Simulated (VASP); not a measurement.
# Nb3Sb (Pm-3m) in VASP: single point with PBEsol

Aim: the single point of Nb3Sb with PBEsol.

Everything below comes from runs of VASP 6.6.1. Logs are shortened: lines on timing, memory, paths and dates and some standing lists are left out, and cuts for length are marked.

## (1) The cell of the first run

Symmetry: Pm-3m, No. 221, cubic system. The conventional cell has a = 4.354 Å, b = 4.354 Å, c = 4.354 Å, α = 90.00°, β = 90.00°, γ = 90.00°. Sb (site symmetry m-3m) is surrounded by 12 Nb at 3.08 Å. Around Nb (site symmetry 4/mmm) lie 4 Sb at 3.08 Å and 8 Nb at 3.08 Å.

The cell comes from a database or a generator and needn't be the stable form of this composition.

## (2) Single point, PBEsol (Rh replaced by Nb, lengths x 1.070, strained and moved within the space group)

INCAR

```
PREC = Accurate
ENCUT = 520
EDIFF = 1E-7
ISMEAR = 0
SIGMA = 0.01
LREAL = False
LASPH = True
NELM = 80
ALGO = Fast
ISIF = 2
LWAVE = False
LCHARG = False
GGA = PS
NBANDS = 30
```

KPOINTS

```
regular mesh
0
Gamma
  8 8 8
```

POSCAR

```
Nb3Sb
1.0
    4.3543901465      0.0000000000      0.0000000000
    0.0000000000      4.3543901465      0.0000000000
    0.0000000000      0.0000000000      4.3543901465
Sb Nb
1 3
Direct
    0.0000000000      0.0000000000      0.0000000000
    0.5000000000      0.5000000000      0.0000000000
    0.5000000000      0.0000000000      0.5000000000
    0.0000000000      0.5000000000      0.5000000000
```

Potentials or basis: VASP PAW PBE potentials, release 64 (Sb, Nb_sv).

Run with:

```sh
cat potpaw_PBE.64/Sb/POTCAR potpaw_PBE.64/Nb_sv/POTCAR > POTCAR
mpirun -np 1 vasp_std > vasp.out
```

OUTCAR:

```text
PREC = Accurate
   ENCUT = 520
   EDIFF = 1E-7
   ISMEAR = 0
   LREAL = False
   LASPH = True
   NELM = 80
   ISIF = 2
   GGA = PS

 ion  position               nearest neighbor table
   1  0.000  0.000  0.000-   2 3.08   3 3.08   4 3.08   3 3.08   4 3.08   2 3.08   4 3.08   4 3.08
                             2 3.08   3 3.08   3 3.08   2 3.08
   2  0.500  0.500  0.000-   1 3.08   1 3.08   1 3.08   1 3.08
   3  0.500  0.000  0.500-   1 3.08   1 3.08   1 3.08   1 3.08
   4  0.000  0.500  0.500-   1 3.08   1 3.08   1 3.08   1 3.08

  LATTYP: Found a simple cubic cell.
 ALAT       =     4.3543901465

  Lattice vectors:

 A1 = (   4.3543901465,   0.0000000000,   0.0000000000)
 A2 = (   0.0000000000,   4.3543901465,   0.0000000000)
 A3 = (   0.0000000000,   0.0000000000,   4.3543901465)

Analysis of symmetry for initial positions (statically):
=====================================================================
 Subroutine PRICEL returns:
 Original cell was already a primitive cell.

 Routine SETGRP: Setting up the symmetry group for a
 simple cubic supercell.

 Subroutine GETGRP returns: Found 48 space group operations
 (whereof 48 operations were pure point group operations)
 out of a pool of 48 trial point group operations.

The static configuration has the point symmetry O_h .

Analysis of symmetry for dynamics (positions and initial velocities):
=====================================================================
 Subroutine PRICEL returns:
 Original cell was already a primitive cell.

 Routine SETGRP: Setting up the symmetry group for a
 simple cubic supercell.

 Subroutine GETGRP returns: Found 48 space group operations
 (whereof 48 operations were pure point group operations)
 out of a pool of 48 trial point group operations.

The dynamic configuration has the point symmetry O_h .

 Subroutine INISYM returns: Found 48 space group operations
 (whereof 48 operations are pure point group operations),
 and found     1 'primitive' translations

----------------------------------------------------------------------------------------

                                     Primitive cell

  volume of cell :      82.5623

  direct lattice vectors                    reciprocal lattice vectors
     4.354390147  0.000000000  0.000000000     0.229653285  0.000000000  0.000000000
     0.000000000  4.354390147  0.000000000     0.000000000  0.229653285  0.000000000
     0.000000000  0.000000000  4.354390147     0.000000000  0.000000000  0.229653285

  length of vectors
     4.354390147  4.354390147  4.354390147     0.229653285  0.229653285  0.229653285

  position of ions in fractional coordinates (direct lattice)
     0.000000000  0.000000000  0.000000000
     0.500000000  0.500000000  0.000000000
     0.500000000  0.000000000  0.500000000
     0.000000000  0.500000000  0.500000000

  ion indices of the primitive-cell ions
   primitive index   ion index
                 1           1
                 2           2
                 3           3
                 4           4

----------------------------------------------------------------------------------------

 KPOINTS: regular mesh

Automatic generation of k-mesh.
 Grid dimensions read from file:
 generate k-points for:    8    8    8

 Generating k-lattice:

  Cartesian coordinates                     Fractional coordinates (reciprocal lattice)
     0.028706661  0.000000000  0.000000000     0.125000000  0.000000000  0.000000000
     0.000000000  0.028706661  0.000000000     0.000000000  0.125000000  0.000000000
     0.000000000  0.000000000  0.028706661     0.000000000  0.000000000  0.125000000

  Length of vectors
     0.028706661  0.028706661  0.028706661

  Shift w.r.t. Gamma in fractional coordinates (k-lattice)
     0.000000000  0.000000000  0.000000000

 Subroutine IBZKPT returns following result:
 ===========================================

 Found     35 irreducible k-points:

 Following reciprocal coordinates:
            Coordinates               Weight
  0.000000  0.000000  0.000000      1.000000
  0.125000  0.000000  0.000000      6.000000
  0.250000  0.000000  0.000000      6.000000
  0.375000  0.000000  0.000000      6.000000
  0.500000  0.000000  0.000000      3.000000
  0.125000  0.125000  0.000000     12.000000
[... 16 lines left out ...]
  0.375000  0.375000  0.125000     24.000000
  0.500000  0.375000  0.125000     24.000000
 [... further k-points ...]
   k-points           NKPTS =     35   k-points in BZ     NKDIM =     35   number of bands    NBANDS=     30
   number of dos      NEDOS =    301   number of ions     NIONS =      4
   total plane-waves  NPLWV =  32768
   dimension x,y,z NGX =    32 NGY =   32 NGZ =   32
   dimension x,y,z NGXF=    64 NGYF=   64 NGZF=   64
   ions per type =               1   3
   NGX,Y,Z   is equivalent  to a cutoff of  12.22, 12.22, 12.22 a.u.
   NGXF,Y,Z  is equivalent  to a cutoff of  24.43, 24.43, 24.43 a.u.
 SYSTEM =  unknown system
   PREC   = accura    normal or accurate (medium, high low for compatibility)
   ISTART =      0    job   : 0-new  1-cont  2-samecut
   ICHARG =      2    charge: 1-file 2-atom 10-const
   ISPIN  =      1    spin polarized calculation?
   LNONCOLLINEAR =      F non collinear calculations
   LSORBIT =      F    spin-orbit coupling
   LASPH  =      T    aspherical Exc in radial PAW
   ENCUT  =  520.0 eV  38.22 Ry    6.18 a.u.   8.10  8.10  8.10*2*pi/ulx,y,z
   NELM   =     80;   NELMIN=  2; NELMDL= -5     # of ELM steps
   EDIFF  = 0.1E-06   stopping-criterion for ELM
   LREAL  =      F    real-space projection
   EDIFFG = 0.1E-05   stopping-criterion for IOM
   NSW    =      0    number of steps for IOM
   IBRION =     -1    ionic relax: 0-MD 1-quasi-New 2-CG
   NFREE  =      0    steps in history (QN), initial steepest desc. (CG)
   ISIF   =      2    stress and relaxation
   ISYM   =      2    0-nonsym 1-usesym 2-fastsym
   POTIM  = 0.5000    time-step for ionic-motion
   TEBEG  =    0.0;   TEEND  =   0.0 temperature during run
   PSTRESS=    0.0 pullay stress
   NELECT =      44.0000    total number of electrons
   NUPDOWN=      -1.0000    fix difference up-down
   EMIN   =  10.00;   EMAX   =-10.00  energy-range for DOS
   EFERMI =   0.00;   METHOD = LEGACY
   ISMEAR =     0;   SIGMA  =   0.01  broadening in eV -4-tet -1-fermi 0-gaus
   EFERMI_NEDOS =   21; number of points for ismear=-14 and -15
   IALGO  =     68    algorithm
   IMIX   =      4    mixing-type and parameters
     AMIX     =   0.40;   BMIX     =  1.00
     AMIX_MAG =   1.60;   BMIX_MAG =  1.00
  volume/ion in A,a.u.               =      20.64       139.29
  Fermi-wavevector in a.u.,A,eV,Ry     =   1.327288  2.508210 23.969281  1.761692
  Thomas-Fermi vector in A             =   2.456611
   LORBIT       =      0    0 simple, 1 ext, 2 COOP (PROOUT), +10 PAW based schemes
   GGA     = PS    functional components
   LHFCALC =     F    Hartree Fock is set to
   AEXX    =    0.0000 exact exchange contribution
   IVDW    =     0    specifies the selected vdW correction
   LEPSILON=     F    determine dielectric tensor
   LRPA    =     F    only Hartree local field effects (RPA)
 non-spin polarized calculation
 RMM-DIIS sequential band-by-band and
 Gauss-broadening in eV      SIGMA  =   0.01
  energy-cutoff  :      520.00
  volume of cell :       82.56
 maximum number of plane-waves:      2272
   NGX = 17   NGY = 17   NGZ = 17

 number of electron      43.9999994 magnetization

 Free energy of the ion-electron system (eV)
  ---------------------------------------------------
  ext. energy  EPLUGINS =         0.00000000
  ---------------------------------------------------
  free energy    TOTEN  =       -37.50109541 eV

  energy without entropy =      -37.50097349  energy(sigma->0) =      -37.50103445

 E-fermi :  10.4488     XC(G=0): -11.8244

 val. band max:       10.4444116861   @ k =   0.5000   0.1250   0.0000
 cond. band min:      10.4616102915   @ k =   0.5000   0.5000   0.2500
 fundamental gap:      0.0171986054
 Fermi energy:        10.4487981369

 k-point     1 :       0.0000    0.0000    0.0000
  band No.  band energies     occupation
      1     -44.5742      2.00000
      2     -44.4430      2.00000
      3     -44.4430      2.00000
      4     -20.8731      2.00000
      5     -20.8731      2.00000
      6     -20.8731      2.00000
[... 22 lines left out ...]
     29      14.1568      0.00000
     30      14.8406      0.00000

 k-point     2 :       0.1250    0.0000    0.0000
  band No.  band energies     occupation
      1     -44.5698      2.00000
      2     -44.4474      2.00000
      3     -44.4429      2.00000
      4     -20.8604      2.00000
      5     -20.8604      2.00000
      6     -20.8555      2.00000
[... 22 lines left out ...]
     29      13.9603      0.00000
     30      14.3418      0.00000

 k-point     3 :       0.2500    0.0000    0.0000
  band No.  band energies     occupation
      1     -44.5575      2.00000
      2     -44.4597      2.00000
      3     -44.4428      2.00000
      4     -20.8257      2.00000
      5     -20.8257      2.00000
      6     -20.8061      2.00000
[... 22 lines left out ...]
     29      13.5648      0.00000
     30      13.6235      0.00000

 k-point     4 :       0.3750    0.0000    0.0000
  band No.  band energies     occupation
      1     -44.5408      2.00000
      2     -44.4764      2.00000
      3     -44.4427      2.00000
      4     -20.7814      2.00000
      5     -20.7814      2.00000
      6     -20.7392      2.00000
[... 22 lines left out ...]
     29      13.3794      0.00000
     30      13.9473      0.00000

 k-point     5 :       0.5000    0.0000    0.0000
  band No.  band energies     occupation
      1     -44.5304      2.00000
      2     -44.4868      2.00000
      3     -44.4427      2.00000
      4     -20.7568      2.00000
      5     -20.7568      2.00000
      6     -20.6995      2.00000
[... 22 lines left out ...]
     29      13.3845      0.00000
     30      14.4439      0.00000
[... 526 lines left out ...]
     29      13.4576      0.00000
     30      13.8513      0.00000

 k-point    22 :       0.5000    0.2500    0.1250
  band No.  band energies     occupation
      1     -44.5150      2.00000
      2     -44.4865      2.00000
      3     -44.4577      2.00000
      4     -20.8286      2.00000
      5     -20.7999      2.00000
      6     -20.7323      2.00000
[... 22 lines left out ...]
     29      13.0948      0.00000
     30      13.8567      0.00000

 k-point    23 :       0.3750    0.3750    0.1250
  band No.  band energies     occupation
      1     -44.5117      2.00000
      2     -44.4800      2.00000
      3     -44.4674      2.00000
      4     -20.8749      2.00000
      5     -20.7923      2.00000
      6     -20.7288      2.00000
[... 22 lines left out ...]
     29      13.1975      0.00000
     30      13.6406      0.00000

 k-point    24 :       0.5000    0.3750    0.1250
  band No.  band energies     occupation
      1     -44.5018      2.00000
      2     -44.4863      2.00000
      3     -44.4708      2.00000
      4     -20.8821      2.00000
      5     -20.7883      2.00000
      6     -20.7338      2.00000
[... 22 lines left out ...]
     29      13.0273      0.00000
     30      13.5236      0.00000

 [... further k-points ...]
[... 5 lines left out ...]
  --------------------------------------------------------------------------------------
  -------------------------------------------------------------------------------------
  Total       -9.3691311     -9.3691311     -9.3691311     -0.0000000     -0.0000000      0.0000000
  in kB     -181.8142343   -181.8142343   -181.8142343     -0.0000000     -0.0000000      0.0000000
  external PRESSURE =    -181.8142343 kB  Pullay stress =       0.0000000 kB

 VOLUME and BASIS-vectors are now :
 -----------------------------------------------------------------------------
  energy-cutoff  :      520.00
  volume of cell :       82.56
      direct lattice vectors                 reciprocal lattice vectors
     4.354390147  0.000000000  0.000000000     0.229653285  0.000000000  0.000000000
     0.000000000  4.354390147  0.000000000     0.000000000  0.229653285  0.000000000
     0.000000000  0.000000000  4.354390147     0.000000000  0.000000000  0.229653285

 POSITION                                       TOTAL-FORCE (eV/Angst)
 -----------------------------------------------------------------------------------
      0.00000      0.00000      0.00000         0.000000      0.000000      0.000000
      2.17720      2.17720      0.00000         0.000000      0.000000      0.000000
      2.17720      0.00000      2.17720         0.000000      0.000000      0.000000
      0.00000      2.17720      2.17720         0.000000      0.000000      0.000000
 -----------------------------------------------------------------------------------
    total drift:                                0.000000     -0.000000     -0.000000

  FREE ENERGIE OF THE ION-ELECTRON SYSTEM (eV)
  ---------------------------------------------------
  free  energy   TOTEN  =       -37.5010954130 eV

  energy  without entropy=      -37.5009734948  energy(sigma->0) =      -37.50103445
```

Run time: 5.2 min. Hardware: 1 thread of AMD EPYC, shared host; peak memory 0.19 GiB.

Results:

```
Free energy            : -37.5011 eV
Pressure               : -18.2 GPa
Band gap on the k mesh : none (metal or under the smearing width)
```

Caveat: so large a pressure means that the cell lies far from this level's equilibrium, or that cutoff or potentials fall short; the potentials were made for another functional, which shifts forces and pressure. The run has no spin-orbit coupling, so splittings on Sb are missing.
